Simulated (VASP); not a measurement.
A calculation with VASP 6.6.1 of NdAgSn (native input, structure from a POSCAR):

The input INCAR:

```
PREC = Accurate
ENCUT = 520
EDIFF = 1E-6
ISMEAR = 0
SIGMA = 0.05
LREAL = F
LASPH = T
NELM = 100
ALGO = Fast
ISIF = 2
LWAVE = F
LCHARG = F
ISPIN = 2
MAGMOM = 3 3 0 0 0 0
LORBIT = 11
LMAXMIX = 6
GGA = PS
NBANDS = 49
```

Contents of KPOINTS:

```
regular mesh
0
Gamma
  6 6 4
```

Contents of POSCAR:

```
NdAgSn
1.0
    4.8890562628      0.0000000000      0.0000000000
   -2.4445281314      4.2340469241      0.0000000000
    0.0000000000      0.0000000000      7.7821830000
Nd Sn Ag
2 2 2
Direct
    0.0000000000      0.0000000000      0.7321820000
    0.0000000000      0.0000000000      0.2678180000
    0.6666666667      0.3333333333      0.9477530000
    0.3333333333      0.6666666667      0.0522470000
    0.3333333333      0.6666666667      0.4814620000
    0.6666666667      0.3333333333      0.5185380000
```

Potentials or basis: VASP PAW PBE potentials, release 64 (Nd_3, Sn_d, Ag), 4f in core.

Run with:

```bash
$ cat potpaw_PBE.64/Nd_3/POTCAR potpaw_PBE.64/Sn_d/POTCAR potpaw_PBE.64/Ag/POTCAR > POTCAR
$ mpirun -np 1 vasp_std > vasp.out
```

The cell comes from a database or a generator and needn't be the stable form of this composition.

Task: Write the same calculation in another form: ASE script, structure typed inline.

Result: As run:

run.py

```python
from ase import Atoms
from ase.calculators.vasp import Vasp
from ase.dft.bandgap import bandgap

atoms = Atoms(
    ['Nd', 'Nd', 'Sn', 'Sn', 'Ag', 'Ag'],
    cell=[[4.8890562628, 0.0, 0.0], [-2.4445281314, 4.2340469241, 0.0], [0.0, 0.0, 7.782183]],
    scaled_positions=[[0.0, 0.0, 0.732182], [0.0, 0.0, 0.267818], [0.6666666667, 0.3333333333, 0.947753], [0.3333333333, 0.6666666667, 0.052247], [0.3333333333, 0.6666666667, 0.481462], [0.6666666667, 0.3333333333, 0.518538]],
    pbc=True,
)
atoms.set_initial_magnetic_moments([3.0, 3.0, 0.0, 0.0, 0.0, 0.0])
calc = Vasp(
    directory='calc',
    xc='pbesol',
    pp='PBE',
    setups='materialsproject',
    prec='Accurate',
    encut=520,
    ediff=1e-06,
    ismear=0,
    sigma=0.05,
    lreal=False,
    lasph=True,
    nelm=120,
    algo='Fast',
    isif=2,
    lwave=False,
    lcharg=False,
    ispin=2,
    lorbit=11,
    lmaxmix=6,
    kpts=[6, 6, 4],
    gamma=True,
    nbands=49,
)
atoms.calc = calc

print('energy (eV):', atoms.get_potential_energy())
print('free energy (eV):', atoms.get_potential_energy(force_consistent=True))
print('forces (eV/A):')
print(atoms.get_forces())
print('stress (eV/A^3, Voigt):', atoms.get_stress())
print('Fermi level (eV):', calc.get_fermi_level())
print('moment (muB):', atoms.get_magnetic_moment())
print('site moments (muB):', atoms.get_magnetic_moments())
gap, top, bottom = bandgap(calc)
print('band gap (eV):', gap, 'from (spin, k, band)', top, 'to', bottom)
```

Potentials or basis: VASP PAW PBE potentials, release 64 (Nd_3, Sn_d, Ag), 4f in core.

Run with:

```console
$ python run.py
```

Both were run:

|  | native input, structure from a POSCAR | ASE script, structure typed inline |
| --- | --- | --- |
| Pressure | -3.5 GPa | -3.5 GPa |
| Largest force | 0.077 eV/Å | 0.077 eV/Å |
| Band gap on the k mesh | none (metal or under the smearing width) | none (metal or under the smearing width) |
| Net moment | 0.00 μB per cell | 0.00 μB per cell |
| Valence electrons inside the program's atomic spheres | Nd 8.74; Sn 12.33; Ag 9.86 | Nd 8.74; Sn 12.33; Ag 9.86 |

Keys that steer only the numerical path or the files written may differ.

Caveat: the magnetic or orbital state may not be the lowest; the PAW data sets were made with another functional, which shifts forces and pressure a little; spin-orbit coupling is left out, which moves the levels of the heavy elements; the 4f electrons are frozen in the core as for a trivalent ion, so they carry no moment and show no levels.

Of two timed runs behind this (PBEsol single point; inputs of 6 atoms), the shorter took 7.2 min of wall time and the longer 8.2 min, on one MPI rank of Intel Xeon Platinum 8488C (Sapphire Rapids). The hosts were shared with other jobs.
